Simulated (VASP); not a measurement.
# Ca8SF15 (a cell with a defect) (Fluorite) in VASP: notebook

Runs on Ca8SF15 (a cell with a defect) (Fluorite). Level: PBE. Tasks: single point.

Program: VASP 6.6.1. These are calculated values, not measurements. Logs are shortened: lines on timing, memory, paths and dates and some standing lists are left out, and cuts for length are marked.

## (1) Starting point

The cell holds a defect, 24 atoms: a = 7.724 Å, b = 7.724 Å, c = 7.724 Å, α = 60.00°, β = 60.00°, γ = 60.00°.

## (2) Single point, PBE

INCAR

```
  PREC = Accurate
  ENCUT = 520
  EDIFF = 1E-6
  ISMEAR = -1
  SIGMA = 0.01
  LREAL = Auto
  LASPH = T
  NELM = 100
  ALGO = Normal
  ISIF = 2
  LWAVE = F
  LCHARG = F
  GGA = PE
  NELECT = 192.0
  NBANDS = 114
```

KPOINTS

```
Automatic mesh
0
Gamma
  3 3 3
```

POSCAR

```
Ca8SF15
1.0
    0.0000000000      5.4620000000      5.4620000000
    5.4620000000      0.0000000000      5.4620000000
    5.4620000000      5.4620000000      0.0000000000
Ca S F
8 1 15
Direct
   -0.0054686495     -0.0054686495     -0.0054686495
   -0.0054686495     -0.0054686495      0.5164059484
   -0.0054686495      0.5164059484     -0.0054686495
   -0.0031470424      0.5010490141      0.5010490141
    0.5164059484     -0.0054686495     -0.0054686495
    0.5010490141     -0.0031470424      0.5010490141
    0.5010490141      0.5010490141     -0.0031470424
    0.5010490141      0.5010490141      0.5010490141
    0.1250000000      0.1250000000      0.1250000000
    0.1234600376      0.1234600376      0.6265399624
    0.1234600376      0.6265399624      0.1234600376
    0.1234600376      0.6265399624      0.6265399624
    0.6265399624      0.1234600376      0.1234600376
    0.6265399624      0.1234600376      0.6265399624
    0.6265399624      0.6265399624      0.1234600376
    0.6250000000      0.6250000000      0.6250000000
    0.3750000000      0.3750000000      0.3750000000
    0.3904990698      0.3904990698      0.8595009302
    0.3904990698      0.8595009302      0.3904990698
    0.3904990698      0.8595009302      0.8595009302
    0.8595009302      0.3904990698      0.3904990698
    0.8595009302      0.3904990698      0.8595009302
    0.8595009302      0.8595009302      0.3904990698
    0.8750000000      0.8750000000      0.8750000000
```

Potentials or basis: VASP PAW PBE potentials, release 64 (Ca_sv, S, F).

Launch:

```console
cat potpaw_PBE.64/Ca_sv/POTCAR potpaw_PBE.64/S/POTCAR potpaw_PBE.64/F/POTCAR > POTCAR
mpirun -np 1 vasp_std > vasp.out
```

OUTCAR:

```text
PREC = Accurate
   ENCUT = 520
   EDIFF = 1E-6
   ISMEAR = -1
   LREAL = Auto
   LASPH = T
   NELM = 100
   ISIF = 2
   GGA = PE
   NELECT = 192.0

 ion  position               nearest neighbor table
   1  0.995  0.995  0.995-  24 2.26  11 2.32  13 2.32  10 2.32   9 2.47  22 2.50  23 2.50  20 2.50

   2  0.995  0.995  0.516-  24 2.26  14 2.32  12 2.32  10 2.32   9 2.47  23 2.50  19 2.50  21 2.50

   3  0.995  0.516  0.995-  24 2.26  15 2.32  12 2.32  11 2.32   9 2.47  22 2.50  18 2.50  21 2.50

   4  0.997  0.501  0.501-  21 2.26  22 2.26  23 2.26  16 2.35  10 2.38  11 2.38  12 2.38  17 2.38

   5  0.516  0.995  0.995-  24 2.26  15 2.32  14 2.32  13 2.32   9 2.47  20 2.50  18 2.50  19 2.50

   6  0.501  0.997  0.501-  19 2.26  20 2.26  23 2.26  16 2.35  10 2.38  13 2.38  14 2.38  17 2.38

   7  0.501  0.501  0.997-  18 2.26  20 2.26  22 2.26  16 2.35  11 2.38  13 2.38  15 2.38  17 2.38

   8  0.501  0.501  0.501-  18 2.26  19 2.26  21 2.26  16 2.35  14 2.38  15 2.38  12 2.38  17 2.38

   9  0.125  0.125  0.125-   2 2.47   3 2.47   5 2.47   1 2.47
  10  0.123  0.123  0.627-   1 2.32   2 2.32   4 2.38   6 2.38
  11  0.123  0.627  0.123-   1 2.32   3 2.32   4 2.38   7 2.38
  12  0.123  0.627  0.627-   2 2.32   3 2.32   8 2.38   4 2.38
  13  0.627  0.123  0.123-   1 2.32   5 2.32   6 2.38   7 2.38
  14  0.627  0.123  0.627-   2 2.32   5 2.32   8 2.38   6 2.38
[... 8 lines left out ...]
  23  0.860  0.860  0.390-   4 2.26   6 2.26   2 2.50   1 2.50
  24  0.875  0.875  0.875-   1 2.26   2 2.26   3 2.26   5 2.26

  LATTYP: Found a face centered cubic cell.
 ALAT       =    10.9240000000

  Lattice vectors:

 A1 = (   0.0000000000,   5.4620000000,   5.4620000000)
 A2 = (   5.4620000000,   0.0000000000,   5.4620000000)
 A3 = (   5.4620000000,   5.4620000000,   0.0000000000)

Analysis of symmetry for initial positions (statically):
=====================================================================
 Subroutine PRICEL returns:
 Original cell was already a primitive cell.

 Routine SETGRP: Setting up the symmetry group for a
 face centered cubic supercell.

 Subroutine GETGRP returns: Found 24 space group operations
 (whereof  6 operations were pure point group operations)
 out of a pool of 48 trial point group operations.

The static configuration has the point symmetry C_3v.
 The point group associated with its full space group is T_d .

Analysis of symmetry for dynamics (positions and initial velocities):
=====================================================================
 Subroutine PRICEL returns:
 Original cell was already a primitive cell.

 Routine SETGRP: Setting up the symmetry group for a
 face centered cubic supercell.

 Subroutine GETGRP returns: Found 24 space group operations
 (whereof  6 operations were pure point group operations)
 out of a pool of 48 trial point group operations.

The dynamic configuration has the point symmetry C_3v.
 The point group associated with its full space group is T_d .

 Subroutine INISYM returns: Found 24 space group operations
 (whereof  6 operations are pure point group operations),
 and found     1 'primitive' translations

----------------------------------------------------------------------------------------

                                     Primitive cell

  volume of cell :     325.9005

  direct lattice vectors                    reciprocal lattice vectors
     0.000000000  5.462000000  5.462000000    -0.091541560  0.091541560  0.091541560
     5.462000000  0.000000000  5.462000000     0.091541560 -0.091541560  0.091541560
     5.462000000  5.462000000  0.000000000     0.091541560  0.091541560 -0.091541560

  length of vectors
     7.724434478  7.724434478  7.724434478     0.158554633  0.158554633  0.158554633

  position of ions in fractional coordinates (direct lattice)
     0.994531350  0.994531350  0.994531350
     0.994531350  0.994531350  0.516405948
     0.994531350  0.516405948  0.994531350
     0.996852958  0.501049014  0.501049014
     0.516405948  0.994531350  0.994531350
     0.501049014  0.996852958  0.501049014
[... 16 lines left out ...]
     0.859500930  0.859500930  0.390499070
     0.875000000  0.875000000  0.875000000

  ion indices of the primitive-cell ions
   primitive index   ion index
                 1           1
                 2           2
                 3           3
                 4           4
                 5           5
                 6           6
[... 16 lines left out ...]
                23          23
                24          24

----------------------------------------------------------------------------------------

 KPOINTS: Automatic mesh

Automatic generation of k-mesh.
 Grid dimensions read from file:
 generate k-points for:    3    3    3

 Generating k-lattice:

  Cartesian coordinates                     Fractional coordinates (reciprocal lattice)
    -0.030513853  0.030513853  0.030513853     0.333333333  0.000000000  0.000000000
     0.030513853 -0.030513853  0.030513853     0.000000000  0.333333333  0.000000000
     0.030513853  0.030513853 -0.030513853     0.000000000  0.000000000  0.333333333

  Length of vectors
     0.052851544  0.052851544  0.052851544

  Shift w.r.t. Gamma in fractional coordinates (k-lattice)
     0.000000000  0.000000000  0.000000000

 Subroutine IBZKPT returns following result:
 ===========================================

 Found      4 irreducible k-points:

 Following reciprocal coordinates:
            Coordinates               Weight
  0.000000  0.000000  0.000000      1.000000
  0.333333  0.000000  0.000000      8.000000
  0.333333  0.333333  0.000000      6.000000
 -0.333333  0.333333  0.000000     12.000000
   k-points           NKPTS =      4   k-points in BZ     NKDIM =      4   number of bands    NBANDS=    114
   number of dos      NEDOS =    301   number of ions     NIONS =     24
   total plane-waves  NPLWV = 216000
   dimension x,y,z NGX =    60 NGY =   60 NGZ =   60
   dimension x,y,z NGXF=   120 NGYF=  120 NGZF=  120
   ions per type =               8   1  15
   NGX,Y,Z   is equivalent  to a cutoff of  12.91, 12.91, 12.91 a.u.
   NGXF,Y,Z  is equivalent  to a cutoff of  25.83, 25.83, 25.83 a.u.
 SYSTEM =  unknown system
   PREC   = accura    normal or accurate (medium, high low for compatibility)
   ISTART =      0    job   : 0-new  1-cont  2-samecut
   ICHARG =      2    charge: 1-file 2-atom 10-const
   ISPIN  =      1    spin polarized calculation?
   LNONCOLLINEAR =      F non collinear calculations
   LSORBIT =      F    spin-orbit coupling
   LASPH  =      T    aspherical Exc in radial PAW
   ENCUT  =  520.0 eV  38.22 Ry    6.18 a.u.  14.36 14.36 14.36*2*pi/ulx,y,z
   NELM   =    100;   NELMIN=  2; NELMDL= -5     # of ELM steps
   EDIFF  = 0.1E-05   stopping-criterion for ELM
   LREAL  =      T    real-space projection
   EDIFFG = 0.1E-04   stopping-criterion for IOM
   NSW    =      0    number of steps for IOM
[... 5 lines left out ...]
   TEBEG  =    0.0;   TEEND  =   0.0 temperature during run
   PSTRESS=    0.0 pullay stress
   NELECT =     192.0000    total number of electrons
   NUPDOWN=      -1.0000    fix difference up-down
   EMIN   =  10.00;   EMAX   =-10.00  energy-range for DOS
   EFERMI =   0.00;   METHOD = LEGACY
   ISMEAR =    -1;   SIGMA  =   0.01  broadening in eV -4-tet -1-fermi 0-gaus
   EFERMI_NEDOS =   21; number of points for ismear=-14 and -15
   IALGO  =     38    algorithm
   IMIX   =      4    mixing-type and parameters
     AMIX     =   0.40;   BMIX     =  1.00
     AMIX_MAG =   1.60;   BMIX_MAG =  1.00
  volume/ion in A,a.u.               =      13.58        91.64
  Fermi-wavevector in a.u.,A,eV,Ry     =   1.372398  2.593457 25.626266  1.883477
  Thomas-Fermi vector in A             =   2.498009
   LORBIT       =      0    0 simple, 1 ext, 2 COOP (PROOUT), +10 PAW based schemes
   GGA     = PE    functional components
   LHFCALC =     F    Hartree Fock is set to
   AEXX    =    0.0000 exact exchange contribution
   IVDW    =     0    specifies the selected vdW correction
   LEPSILON=     F    determine dielectric tensor
   LRPA    =     F    only Hartree local field effects (RPA)
 non-spin polarized calculation
  energy-cutoff  :      520.00
  volume of cell :      325.90
 maximum number of plane-waves:      8801
 NGX is ok and might be reduce to    60
   NGX = 29   NGY = 29   NGZ = 29

 number of electron     191.9999917 magnetization

 Free energy of the ion-electron system (eV)
  ---------------------------------------------------
  ext. energy  EPLUGINS =         0.00000000
  ---------------------------------------------------
  free energy    TOTEN  =      -131.08045905 eV

  energy without entropy =     -131.08045905  energy(sigma->0) =     -131.08045905

 E-fermi :   2.4133     XC(G=0):  -9.8504

 val. band max:        2.1513568702   @ k =   0.0000   0.0000   0.0000
 cond. band min:       6.7705639638   @ k =   0.0000   0.0000   0.0000
 fundamental gap:      4.6192070935
 Fermi energy:         2.4132956386

 k-point     1 :       0.0000    0.0000    0.0000
  band No.  band energies     occupation
      1     -36.5942      2.00000
      2     -36.5674      2.00000
      3     -36.5674      2.00000
      4     -36.5674      2.00000
      5     -36.4521      2.00000
      6     -36.4262      2.00000
[... 100 lines left out ...]
    107       8.6861      0.00000
    108       8.7274      0.00000

 k-point     2 :       0.3333    0.0000    0.0000
  band No.  band energies     occupation
      1     -36.5892      2.00000
      2     -36.5718      2.00000
      3     -36.5673      2.00000
      4     -36.5673      2.00000
      5     -36.4502      2.00000
      6     -36.4289      2.00000
[... 100 lines left out ...]
    107       8.6590      0.00000
    108       8.6590      0.00000

 k-point     3 :       0.3333    0.3333    0.0000
  band No.  band energies     occupation
      1     -36.5871      2.00000
      2     -36.5732      2.00000
      3     -36.5674      2.00000
      4     -36.5674      2.00000
      5     -36.4493      2.00000
      6     -36.4305      2.00000
[... 100 lines left out ...]
    107       8.6935      0.00000
    108       8.7558      0.00000

 k-point     4 :      -0.3333    0.3333    0.0000
  band No.  band energies     occupation
      1     -36.5838      2.00000
      2     -36.5762      2.00000
      3     -36.5676      2.00000
      4     -36.5673      2.00000
      5     -36.4484      2.00000
      6     -36.4317      2.00000
[... 100 lines left out ...]
    107       8.7861      0.00000
    108       8.8009      0.00000
 [bands above 108 left out]

------------------------ aborting loop because EDIFF is reached ----------------------------------------

  FORCE on cell =-STRESS in cart. coord.  units (eV):
  Direction    XX          YY          ZZ          XY          YZ          ZX
  --------------------------------------------------------------------------------------
  -------------------------------------------------------------------------------------
  Total       24.7945884     24.7945884     24.7945884      0.0000000      0.0000000     -0.0000000
  in kB      121.8940208    121.8940208    121.8940208      0.0000000      0.0000000     -0.0000000
  external PRESSURE =     121.8940208 kB  Pullay stress =       0.0000000 kB

 VOLUME and BASIS-vectors are now :
 -----------------------------------------------------------------------------
  energy-cutoff  :      520.00
  volume of cell :      325.90
      direct lattice vectors                 reciprocal lattice vectors
     0.000000000  5.462000000  5.462000000    -0.091541560  0.091541560  0.091541560
     5.462000000  0.000000000  5.462000000     0.091541560 -0.091541560  0.091541560
     5.462000000  5.462000000  0.000000000     0.091541560  0.091541560 -0.091541560

 POSITION                                       TOTAL-FORCE (eV/Angst)
 -----------------------------------------------------------------------------------
     10.86426     10.86426     10.86426        -0.007987     -0.007987     -0.007987
      8.25274      8.25274     10.86426         0.007987      0.007987     -0.007987
      8.25274     10.86426      8.25274         0.007987     -0.007987      0.007987
      5.47346      8.18154      8.18154        -0.021875      0.021875      0.021875
     10.86426      8.25274      8.25274        -0.007987      0.007987      0.007987
      8.18154      5.47346      8.18154         0.021875     -0.021875      0.021875
[... 16 lines left out ...]
      6.82750      6.82750      9.38919         0.000000      0.000000      0.042460
      9.55850      9.55850      9.55850         0.000000      0.000000      0.000000
 -----------------------------------------------------------------------------------
    total drift:                                0.000002      0.000002      0.000002

  FREE ENERGIE OF THE ION-ELECTRON SYSTEM (eV)
  ---------------------------------------------------
  free  energy   TOTEN  =      -131.0804590456 eV

  energy  without entropy=     -131.0804590456  energy(sigma->0) =     -131.08045905
```

Run time: 8.5 min. Hardware: 1 thread of Intel Xeon Platinum 8259CL at 2.50GHz (Skylake/Cascade Lake), shared host; peak memory 0.53 GiB.

Results:

```yaml
Free_energy: -131.0805 eV
Largest_force: 0.042 eV/Å
Band_gap_on_the_k_mesh: 4.62 eV, direct
```

Forces in eV/Å, atoms in the order of the input:
```
Ca  -0.008 -0.008 -0.008
Ca   0.008  0.008 -0.008
Ca   0.008 -0.008  0.008
Ca  -0.022  0.022  0.022
Ca  -0.008  0.008  0.008
Ca   0.022 -0.022  0.022
Ca   0.022  0.022 -0.022
Ca  -0.022 -0.022 -0.022
S    0.000  0.000  0.000
F    0.000  0.000  0.027
F    0.000  0.027  0.000
F   -0.027  0.000  0.000
F    0.027  0.000  0.000
F    0.000 -0.027  0.000
F    0.000  0.000 -0.027
F    0.000  0.000  0.000
F    0.000  0.000  0.000
F    0.000  0.000 -0.042
F    0.000 -0.042  0.000
F    0.042  0.000  0.000
F   -0.042  0.000  0.000
F    0.000  0.042  0.000
F    0.000  0.000  0.042
F    0.000  0.000  0.000
```

Caveat: the cell carries a net charge on a neutralising background, which shifts energy and pressure; the cell is charged against a uniform background, so pressure and absolute levels hang on convention.

## (3) Single point, PBE, collinear spin, typed start (Ca vacancy, charge +0, ions relaxed)

INCAR

```
PREC = Accurate ; ENCUT = 520
EDIFF = 1E-6 ; ISMEAR = -1
SIGMA = 0.01 ; LREAL = Auto
LASPH = True ; NELM = 150
ALGO = Fast ; ISIF = 2
LWAVE = False ; LCHARG = True
ISPIN = 2 ; MAGMOM = 0 0 0 0 0 0 0 0.5 0.5 0.5 0 0.5 0 0 0 0 0 0 0.5 0 0.5 0.5 0.5
LORBIT = 11 ; GGA = PE
LELF = True ; LVHAR = True
NBANDS = 112
```

KPOINTS

```
regular mesh
0
Gamma
  3 3 3
```

POSCAR

```
Ca7F16
1.0
    0.0000000000      5.4620000000      5.4620000000
    5.4620000000      0.0000000000      5.4620000000
    5.4620000000      5.4620000000      0.0000000000
Ca F
7 16
Direct
    0.0000000000      0.0000000000      0.5000000000
    0.0000000000      0.5000000000      0.0000000000
    0.0000000000      0.5000000000      0.5000000000
    0.5000000000      0.0000000000      0.0000000000
    0.5000000000      0.0000000000      0.5000000000
    0.5000000000      0.5000000000      0.0000000000
    0.5000000000      0.5000000000      0.5000000000
    0.1319221180      0.1319221180      0.1319221180
    0.1319221180      0.1319221180      0.6042336461
    0.1319221180      0.6042336461      0.1319221180
    0.1283187585      0.6238937472      0.6238937472
    0.6042336461      0.1319221180      0.1319221180
    0.6238937472      0.1283187585      0.6238937472
    0.6238937472      0.6238937472      0.1283187585
    0.6238937472      0.6238937472      0.6238937472
    0.3761062528      0.3761062528      0.3761062528
    0.3761062528      0.3761062528      0.8716812415
    0.3761062528      0.8716812415      0.3761062528
    0.3957663539      0.8680778820      0.8680778820
    0.8716812415      0.3761062528      0.3761062528
    0.8680778820      0.3957663539      0.8680778820
    0.8680778820      0.8680778820      0.3957663539
    0.8680778820      0.8680778820      0.8680778820
```

Potentials or basis: VASP PAW PBE potentials, release 64 (Ca_sv, F).

Launch:

```console
cat potpaw_PBE.64/Ca_sv/POTCAR potpaw_PBE.64/F/POTCAR > POTCAR
mpirun -np 1 vasp_std > vasp.out
```

Wall time 11 min (1 thread of Intel Xeon 6975P-C (Granite Rapids), shared host); peak memory 0.74 GiB.

It converged, with:

```
Free energy                                           : -123.1051 eV
Pressure                                              : 3.3 GPa
Largest force                                         : 0.028 eV/Å
Band gap on the k mesh                                : none (metal or under the smearing width)
Net moment                                            : 2.00 μB per cell
Site moments                                          : Ca -0.00, +0.00; F +0.17, +0.06 μB
Valence electrons inside the program's atomic spheres : Ca 8.12; F 6.06, 6.11
```

Forces in eV/Å, atoms in the order of the input:
```
Ca   0.000  0.000  0.000
Ca   0.000  0.000  0.000
Ca   0.000  0.000  0.000
Ca   0.000  0.000  0.000
Ca   0.000  0.000  0.000
Ca   0.000  0.000  0.000
Ca   0.000  0.000  0.000
F   -0.011 -0.011 -0.011
F    0.011  0.011 -0.011
F    0.011 -0.011  0.011
F   -0.016  0.016  0.016
F   -0.011  0.011  0.011
F    0.016 -0.016  0.016
F    0.016  0.016 -0.016
F   -0.016 -0.016 -0.016
F    0.016  0.016  0.016
F   -0.016 -0.016  0.016
F   -0.016  0.016 -0.016
F    0.011 -0.011 -0.011
F    0.016 -0.016 -0.016
F   -0.011  0.011 -0.011
F   -0.011 -0.011  0.011
F    0.011  0.011  0.011
```

Levels at points of the mesh, in eV from the Fermi level:
Spin up:
| k point | band 90 | band 91 | band 92 | band 93 | band 94 | band 95 |
| --- | --- | --- | --- | --- | --- | --- |
| (0.00, 0.00, 0.00) | -0.16 | -0.13 | -0.13 | 7.65 | 8.41 | 8.41 |
Spin down:
```tsv
k point	band 88	band 89	band 90	band 91	band 92	band 93
(0.00, 0.00, 0.00)	-0.03	-0.03	0.00	0.00	0.27	7.69
```
